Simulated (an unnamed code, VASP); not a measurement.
# Cross-check of EuO between VASP and the unnamed code, part 2 of 2

Wanted: the spread between two codes on one cell, functional and k mesh. The cell is taken from a series of VASP runs on this material, whose earlier steps may have relaxed, scaled or displaced it; both programs get it as it stands.

VASP 6.6.1 and the unnamed code.

So far: The structure; the unnamed code: relaxation of cell and atoms, PBE.

### 3. VASP: relaxation of cell and atoms, PBE

Level of this step: PBE, spin-polarised from a ferromagnetic start (one magnetic atom a cell); plane waves and PAW (Eu, O) (VASP).

The same cell, functional, mesh and smearing now go to VASP, with its own data sets and cutoff.

Lines of VASP's logs that name or quote its potential files are left out.

INCAR

```
SYSTEM = EuO
PREC = Accurate
ENCUT = 520
EDIFF = 1E-06
NELM = 150
ISMEAR = 1
SIGMA = 0.15
LREAL = .FALSE.
ALGO = Normal
GGA = PE
NBANDS = 23
ISPIN = 2
MAGMOM = 7 0
LMAXMIX = 6
AMIX = 0.2
BMIX = 1E-04
AMIX_MAG = 0.8
BMIX_MAG = 1E-04
LORBIT = 11
LWAVE = .FALSE.
LCHARG = .FALSE.
KPAR = 4
IBRION = 2
NSW = 50
ISIF = 3
EDIFFG = -0.006
```

POSCAR

```
EuO
1.0
    0.0000000000      2.5280969199      2.5280969199
    2.5280969199      0.0000000000      2.5280969199
    2.5280969199      2.5280969199      0.0000000000
Eu O
1 1
Direct
    0.0000000000      0.0000000000      0.0000000000
    0.5000000000      0.5000000000      0.5000000000
```

KPOINTS

```
Automatic mesh
0
Gamma
16 16 16
0 0 0
```

PAW data sets: Eu and O (PBE family, release 64).

Started as:

```console
$ mpirun -np 4 vasp_std
```

Numbers of over 12 decimals in the logs are rounded to 6 here.

Output:

```text
[banner, memory and clock lines left out]
running    4 mpi-ranks, on    1 nodes
 distrk:  each k-point on    1 cores,    4 groups
 distr:  one band on    1 cores,    1 groups

 POSCAR found type information on POSCAR EuO
 POSCAR found :  2 types and       2 ions
 LDA part: xc-table for (Slater+PW92), standard interpolation
 POSCAR, INCAR and KPOINTS ok, starting setup
 FFT: planning ... GRIDC
 FFT: planning ... GRID_SOFT
 FFT: planning ... GRID
 WAVECAR not read
 entering main loop
       N       E                     dE             d eps       ncg     rms          rms(c)
DAV:   1     0.140634597543E+03    0.14063E+03   -0.88318E+03 18826   0.476E+03
DAV:   2    -0.357158029336E+01   -0.14421E+03   -0.12564E+03 18623   0.413E+02
DAV:   3    -0.187842309471E+02   -0.15213E+02   -0.14837E+02 18184   0.104E+02
DAV:   4    -0.209707992241E+02   -0.21866E+01   -0.21571E+01 25412   0.230E+01
DAV:   5    -0.210188399630E+02   -0.48041E-01   -0.48013E-01 19860   0.529E+00    0.311E+01
DAV:   6    -0.221830453241E+02   -0.11642E+01   -0.43180E+00 21110   0.341E+01    0.228E+01
DAV:   7    -0.220757102250E+02    0.10734E+00   -0.11115E+00 19937   0.135E+01    0.173E+01
DAV:   8    -0.220497533543E+02    0.25957E-01   -0.19148E-01 22582   0.597E+00    0.133E+01
DAV:   9    -0.220489078525E+02    0.84550E-03   -0.14332E-01 21421   0.761E+00    0.578E+00
DAV:  10    -0.220338941893E+02    0.15014E-01   -0.11745E-01 20152   0.675E+00    0.788E-01
DAV:  11    -0.220349672081E+02   -0.10730E-02   -0.78114E-03 21362   0.872E-01    0.396E-01
DAV:  12    -0.220349577899E+02    0.94182E-05   -0.43879E-04 22535   0.183E-01    0.393E-01
DAV:  13    -0.220349514335E+02    0.63565E-05   -0.17361E-05 23268   0.407E-02    0.360E-01
DAV:  14    -0.220348086350E+02    0.14280E-03   -0.41316E-04 18556   0.284E-01    0.210E-01
DAV:  15    -0.220348047286E+02    0.39064E-05   -0.27533E-05 22060   0.654E-02    0.177E-01
DAV:  16    -0.220348073804E+02   -0.26518E-05   -0.53742E-06 20872   0.207E-02    0.887E-02
DAV:  17    -0.220348076951E+02   -0.31474E-06   -0.10040E-05 16215   0.590E-02    0.635E-02
DAV:  18    -0.220348078102E+02   -0.11505E-06   -0.76374E-07 14977   0.945E-03
   1 F= -.22034808E+02 E0= -.22039780E+02  d E =-.220348E+02  mag=     6.9545
 curvature:   0.00 expect dE= 0.000E+00 dE for cont linesearch  0.000E+00
 trial: gam= 0.00000 g(F)=  0.302E-59 g(S)=  0.189E-06 ort = 0.000E+00 (trialstep = 0.100E+01)
 search vector abs. value=  0.189E-06
 reached required accuracy - stopping structural energy minimisation
```

Parts of OUTCAR (step 3):

```text
ion  position               nearest neighbor table
   1  0.000  0.000  0.000-   2 2.53   2 2.53   2 2.53   2 2.53   2 2.53   2 2.53
   2  0.500  0.500  0.500-   1 2.53   1 2.53   1 2.53   1 2.53   1 2.53   1 2.53

  LATTYP: Found a face centered cubic cell.
 ALAT       =     5.0561938398

 Subroutine GETGRP returns: Found 48 space group operations
 (whereof 48 operations were pure point group operations)

The static configuration has the point symmetry O_h .

 Found    145 irreducible k-points:

   k-points           NKPTS =    145   k-points in BZ     NKDIM =    145   number of bands    NBANDS=     23

   dimension x,y,z NGX =    28 NGY =   28 NGZ =   28
   dimension x,y,z NGXF=    56 NGYF=   56 NGZF=   56

   ENCUT  =  520.0 eV  38.22 Ry    6.18 a.u.   6.65  6.65  6.65*2*pi/ulx,y,z

   NELECT =      23.0000    total number of electrons

 k-points in reciprocal lattice and weights: Automatic mesh
   0.00000000  0.00000000  0.00000000       0.000
   0.06250000  0.00000000  0.00000000       0.002
   0.12500000  0.00000000  0.00000000       0.002
   0.18750000  0.00000000  0.00000000       0.002
   0.25000000  0.00000000  0.00000000       0.002
   0.31250000  0.00000000  0.00000000       0.002
   0.37500000  0.00000000  0.00000000       0.002
   0.43750000  0.00000000  0.00000000       0.002
   0.50000000  0.00000000  0.00000000       0.001
[...]
-0.31250000  0.50000000  0.18750000       0.003
  -0.25000000  0.50000000  0.25000000       0.001

 average (electrostatic) potential at core
       1 -37.9333       2 -71.2420

 E-fermi :   5.0169

 spin component 1
 k-point     1 :       0.0000    0.0000    0.0000
  band No.  band energies     occupation
    ...
      9       4.3405      1.00000
     10       4.8057      1.03149
     11       4.8057      1.03149
     12       4.8057      1.03149
     13       4.8487      1.03357
     14       5.1259      0.03117
     15       5.1259      0.03117
     16       5.1259      0.03117
     17       6.6359     -0.00000
     18       6.6359     -0.00000
    ...

 k-point     2 :       0.0625    0.0000    0.0000
  band No.  band energies     occupation
    ...
      9       4.3336      1.00000
     10       4.7865      1.02604
     11       4.7865      1.02605
     12       4.8061      1.03157
     13       4.9612      0.79117
     14       5.0940      0.12210
     15       5.0940      0.12210
     16       5.1900     -0.03461
     17       6.6537     -0.00000
     18       6.7390     -0.00000
    ...

 k-point     3 :       0.1250    0.0000    0.0000
  band No.  band energies     occupation
    ...
      9       4.3179      1.00000
     10       4.7392      1.01255
     11       4.7392      1.01255
     12       4.8071      1.03182
     13       4.9452      0.85770
     14       5.0189      0.48836
     15       5.0189      0.48835
     16       5.6876     -0.00000
     17       6.7053     -0.00000
     18       7.0268     -0.00000
    ...

 k-point     4 :       0.1875    0.0000    0.0000
  band No.  band energies     occupation
    ...
     11       4.6827      1.00358
     12       4.8086      1.03218
     13       4.8740      1.01945
     14       4.9356      0.89229
     15       4.9356      0.89229
     16       6.4581     -0.00000
     17       6.7914     -0.00000
     18       7.4559     -0.00000
     19       7.4559     -0.00000
     20      10.0663      0.00000
    ...

 k-point     5 :       0.2500    0.0000    0.0000
  band No.  band energies     occupation
    ...
     11       4.6304      1.00082
     12       4.8103      1.03258
     13       4.8179      1.03408
     14       4.8647      1.02656
     15       4.8647      1.02656
     16       6.8960     -0.00000
     17       7.3679     -0.00000
     18       7.9788     -0.00000
     19       7.9788     -0.00000
     20      10.7331      0.00000
    ...

 k-point     6 :       0.3125    0.0000    0.0000
  band No.  band energies     occupation
    ...
     11       4.5883      1.00020
     12       4.7839      1.02525
     13       4.8121      1.03297
     14       4.8125      1.03305
     15       4.8125      1.03305
     16       7.0388     -0.00000
     17       8.3018      0.00000
     18       8.5361      0.00000
     19       8.5361      0.00000
     20      11.4509      0.00000
    ...

  Total        0.0016173      0.0016173      0.0016173      0.0000000      0.0000000     -0.0000000
  in kB        0.0801840      0.0801840      0.0801840      0.0000000      0.0000000     -0.0000000
  external PRESSURE =       0.0801840 kB  Pullay stress =       0.0000000 kB

  energy-cutoff  :      520.00
  volume of cell :       32.32
      direct lattice vectors                 reciprocal lattice vectors
     0.000000000  2.528096920  2.528096920    -0.197777228  0.197777228  0.197777228
     2.528096920  0.000000000  2.528096920     0.197777228 -0.197777228  0.197777228
     2.528096920  2.528096920  0.000000000     0.197777228  0.197777228 -0.197777228

 POSITION                                       TOTAL-FORCE (eV/Angst)
 -----------------------------------------------------------------------------------
      0.00000      0.00000      0.00000        -0.000000      0.000000      0.000000
      2.52810      2.52810      2.52810         0.000000     -0.000000     -0.000000
 -----------------------------------------------------------------------------------
    total drift:                                0.000000      0.000000      0.000000

  FREE ENERGIE OF THE ION-ELECTRON SYSTEM (eV)
  ---------------------------------------------------
  free  energy   TOTEN  =       -22.0348078102 eV

  energy  without entropy=      -22.0497237676  energy(sigma->0) =      -22.03977980

 reached required accuracy - stopping structural energy minimisation

 total charge
# of ion       s       p       d       f       tot
--------------------------------------------------
    1        2.033   5.769   0.429   6.602  14.834
    2        1.556   3.410   0.000   0.000   4.966
--------------------------------------------------
tot          3.589   9.179   0.429   6.602  19.799

 magnetization (x)
# of ion       s       p       d       f       tot
--------------------------------------------------
    1       -0.012  -0.105   0.152   6.544   6.579
    2       -0.005  -0.095   0.000   0.000  -0.100
--------------------------------------------------
tot         -0.017  -0.200   0.152   6.544   6.479

[... 6 further parts left out ...]
```

The cell holds one magnetic atom, so no antiferromagnetic order fits into it. Without U or exact exchange, f electrons of an open shell come out too delocalised. LASPH is off, so gradient terms of the non-spherical density inside the spheres are left out; for open d or f shells this can shift gaps and moments. Oxides and halides of Eu are often magnetic insulators, and a metal at this level, without U or exact exchange, may be an artefact. The run keeps the 48 symmetry operations of its start, so it cannot find a distortion of lower symmetry.

### 4. Side by side

Known differences besides the potentials themselves: both relaxations stop at a tolerance, which leaves soft axes loose, and VASP keeps its plane-wave basis; the cutoff is 420 eV in the unnamed code and 520 eV in VASP; VASP leaves aspherical gradient terms in its spheres out (LASPH is not set), the unnamed code keeps them; the unnamed code adds a Pulay correction to the stress that steers its cell, VASP none; site moments are counted in spheres of each program's own size. Total energies have different zeros and are not compared.

Compared:

```csv
quantity,unnamed code,VASP,difference
volume (Å³),32.39,32.32,+0.24 %
"edge a after relaxation, in the typed setting (Å)",3.578,3.575,+0.08 %
total moment (μB),6.96,6.95,0.00
moment on Eu1 (μB),6.58,6.58,0.00
moment on O2 (μB),-0.08,-0.10,+0.02
```

The walks stopped with 0.01 GPa left in the unnamed code and 0.01 GPa in VASP; each walk ends within a tolerance, so the volume difference is uncertain by about these residues over the bulk modulus, most in soft cells.

### 5. VASP: relaxation of cell and atoms, RPBE

The relaxed volume is the usual yardstick between codes: its relative difference is about their pressure difference at one cell divided by the bulk modulus. The cell compared in this pair holds 33.71 Å³, against 32.32 Å³ for the pair before.

INCAR, as its differences from that of step 3:

```diff
@@ -9,3 +9,3 @@
 ALGO = Normal
-GGA = PE
+GGA = RP
 NBANDS = 23
```

POSCAR

```
EuO
1.0
    0.0000000000      2.5638999226      2.5638999226
    2.5638999226      0.0000000000      2.5638999226
    2.5638999226      2.5638999226      0.0000000000
Eu O
1 1
Direct
    0.0000000000      0.0000000000      0.0000000000
    0.5000000000      0.5000000000      0.5000000000
```

KPOINTS is that of step 3.

Started as:

```console
$ mpirun -np 4 vasp_std
```

Output:

```text
[banner, memory and clock lines left out]
running    4 mpi-ranks, on    1 nodes
[...]
|                                                                             |
|               ----> ADVICE to this user running VASP <----                  |
|                                                                             |
|     You enforced a specific xc type in the INCAR file but a different       |
|     [... a line on the potential file left out ...]
|     I HOPE YOU KNOW WHAT YOU ARE DOING!                                     |
|                                                                             |

 LDA part: xc-table for (Slater+PW92), standard interpolation
 POSCAR, INCAR and KPOINTS ok, starting setup
[...]
entering main loop
       N       E                     dE             d eps       ncg     rms          rms(c)
DAV:   1     0.144264562034E+03    0.14426E+03   -0.88423E+03 18731   0.475E+03
DAV:   2    -0.212517844988E+01   -0.14639E+03   -0.12693E+03 18544   0.411E+02
[...]
DAV:  19    -0.213296486742E+02   -0.15568E-06   -0.25118E-05 20547   0.758E-02    0.245E-01
DAV:  20    -0.213296505012E+02   -0.18270E-05   -0.55994E-06 20656   0.204E-02    0.528E-02
DAV:  21    -0.213296501192E+02    0.38200E-06   -0.21097E-06 12920   0.240E-02
   1 F= -.21329650E+02 E0= -.21335261E+02  d E =-.213297E+02  mag=     6.9978
[... from here on, the cycles between the ionic steps are left out ...]
   2 F= -.21329673E+02 E0= -.21335242E+02  d E =-.229482E-04  mag=     6.9975
   3 F= -.21329481E+02 E0= -.21334901E+02  d E =0.169175E-03  mag=     6.9967
   4 F= -.21329648E+02 E0= -.21335161E+02  d E =0.260565E-05  mag=     6.9971
   5 F= -.21329667E+02 E0= -.21335202E+02  d E =-.167379E-04  mag=     6.9974
   6 F= -.21329673E+02 E0= -.21335220E+02  d E =-.224517E-04  mag=     6.9976
   7 F= -.21329673E+02 E0= -.21335232E+02  d E =-.232633E-04  mag=     6.9975
   8 F= -.21329674E+02 E0= -.21335235E+02  d E =-.235872E-04  mag=     6.9975
   9 F= -.21329674E+02 E0= -.21335236E+02  d E =-.236991E-04  mag=     6.9975
  10 F= -.21329655E+02 E0= -.21335257E+02  d E =0.185196E-04  mag=     6.9977
 trial-energy change:    0.000019  1 .order   -0.000021   -0.000033   -0.000009
 step:   1.0696(harm=  1.0696)  dis= 0.00000  next Energy=   -21.329696 (dE=-0.226E-04)
 reached required accuracy - stopping structural energy minimisation
```

Parts of OUTCAR (step 5):

```text
  Total        0.0067386      0.0067386      0.0067386     -0.0000000     -0.0000000     -0.0000000
  in kB        0.3203711      0.3203711      0.3203711     -0.0000000     -0.0000000     -0.0000000
  external PRESSURE =       0.3203711 kB  Pullay stress =       0.0000000 kB

 POSITION                                       TOTAL-FORCE (eV/Angst)
 -----------------------------------------------------------------------------------
      0.00000      0.00000      0.00000         0.000000      0.000000     -0.000000
      2.56370      2.56370      2.56370        -0.000000      0.000000      0.000000
 -----------------------------------------------------------------------------------
    total drift:                                0.000000      0.000000      0.000000

  FREE ENERGIE OF THE ION-ELECTRON SYSTEM (eV)
  ---------------------------------------------------
  free  energy   TOTEN  =       -21.3296552988 eV

  energy  without entropy=      -21.3464614783  energy(sigma->0) =      -21.33525736

 magnetization (x)
# of ion       s       p       d       f       tot
--------------------------------------------------
    1       -0.012  -0.111   0.153   6.577   6.606
    2       -0.004  -0.110   0.000   0.000  -0.115
--------------------------------------------------
tot         -0.017  -0.222   0.153   6.577   6.491

[... 2 parts as in an earlier step ...]

[... 2 further parts left out ...]
[key lines of the parts left out:]
E-fermi :   4.9047
```

### 6. The unnamed code: relaxation of cell and atoms, RPBE

The same cell, functional, mesh and smearing now go to the unnamed code, which takes its cutoff from its data sets.

The cell is taken from a series of VASP runs on this material, whose earlier steps may have relaxed, scaled or displaced it; both programs get it as it stands.

input.yaml

```yaml
crystal:
  lattice:
    - [0.0, 2.5638999226, 2.5638999226]
    - [2.5638999226, 0.0, 2.5638999226]
    - [2.5638999226, 2.5638999226, 0.0]
  atoms:
    - { symbol: Eu, position: [0.0, 0.0, 0.0], spin: 7.0 }
    - { symbol: O, position: [0.5, 0.5, 0.5] }
hamiltonian:
  xc: rpbe
  pseudopotentials: { kind: paw }
magnetization:
  spin_polarized: true
kpoints:
  mp_grid: { grid: [16, 16, 16] }
scf:
  occupations: { method: methfessel_paxton, width: 0.15 }
relax:
  f_tol: 0.01
  max_steps: 60
  cell: { stress_tol: 0.05 }
output:
  forces: true
  stress: true
```

Started as:

```console
$ dft run input.yaml --threads 4 --pin off --max-ram 9216MiB --backend cpu --events-out ev --progress --plain --runs-dir out
```

Output:

```text
[...]
Crystal: 2 atoms, lattice volume = 33.708 Å³
Basis set: ecut = 420 eV, 645 PW (Γ), exchange–correlation on 50×50×50 points (8 copies of the dense FFT grid, shifted against one another)
Bands: 19, of which v1, the nominal top of the filled ones, is band 12 counted from 1 (11 counted from 0)
Symmetry: 48 space group operations
[...]
-0.000000      -0.000000       0.007899
  P = ⅓ Tr σ = 0.0079 GPa (0.079 kbar)
--- Relaxed structure (3 steps of the walk, 3 accepted, 1 SCFs on fresh bases) ---
[...]
cell:  # Å, volume = 33.7795 Å³
    - [0, 2.565711, 2.565711]
    - [2.565711, 0, 2.565711]
    - [2.565711, 2.565711, 0]
  atoms:
    - { symbol: Eu, position: [0, 0, 0] }
    - { symbol: O, position: [0.500000, 0.500000, 0.500000] }
[key lines of the parts left out:]
SCF converged after 7 iterations
Magnetization: 6.9994 μB (14.9997 up, 8.0003 down)
Free energy (F): -9349.476058 eV
Fermi energy:    14.308536 eV
```

The job ended after 8.7 s (4 threads of AMD EPYC 7B13 (Zen 3), shared host; peak memory 0.51 GiB; 30 s of CPU time).

### 7. Comparison

What differs besides the data sets and the points named for the pairs above, as far as they apply: the unnamed code makes its cores anew for this functional, VASP keeps those of its PBE data sets. Total energies have different zeros and are not compared.

Compared:

```csv
quantity,unnamed code,VASP,difference
volume (Å³),33.78,33.70,+0.24 %
"edge a after relaxation, in the typed setting (Å)",3.628,3.626,+0.08 %
total moment (μB),7.00,7.00,0.00
moment on Eu1 (μB),6.63,6.61,+0.03
moment on O2 (μB),-0.10,-0.12,+0.02
```

VASP's last cycles still show a density residual of 6e-03, so its state may not be settled. The walks stopped with 0.01 GPa left in the unnamed code and 0.03 GPa in VASP; each walk ends within a tolerance, so the volume difference is uncertain by about these residues over the bulk modulus, most in soft cells.

### 8. What came out

```json
{
 "difference in volume (relaxation of cell and atoms, PBE)": "0.24 %",
 "difference in volume (relaxation of cell and atoms, RPBE)": "0.24 %"
}
```

The difference in volume is 0.24 % (relaxation of cell and atoms, RPBE), within the 1.2 % picked in this series as the mark of a large difference, as far as the stopping tolerances let one tell. How closely two codes agree says nothing of how well the functional describes the real material.

[Lines on the potential files, build, host, timing and source positions are cut from VASP's logs without a mark.]

[Logs are printed without paths, hosts, clocks, repeated set-up lines and the standing remarks that a program may print on its own settings, such as how far it seeks lower states.]

[Hosts, paths, dates, database ids (printed as entryN), source tags and the programs' standing remarks are cut or masked in the printed files.]
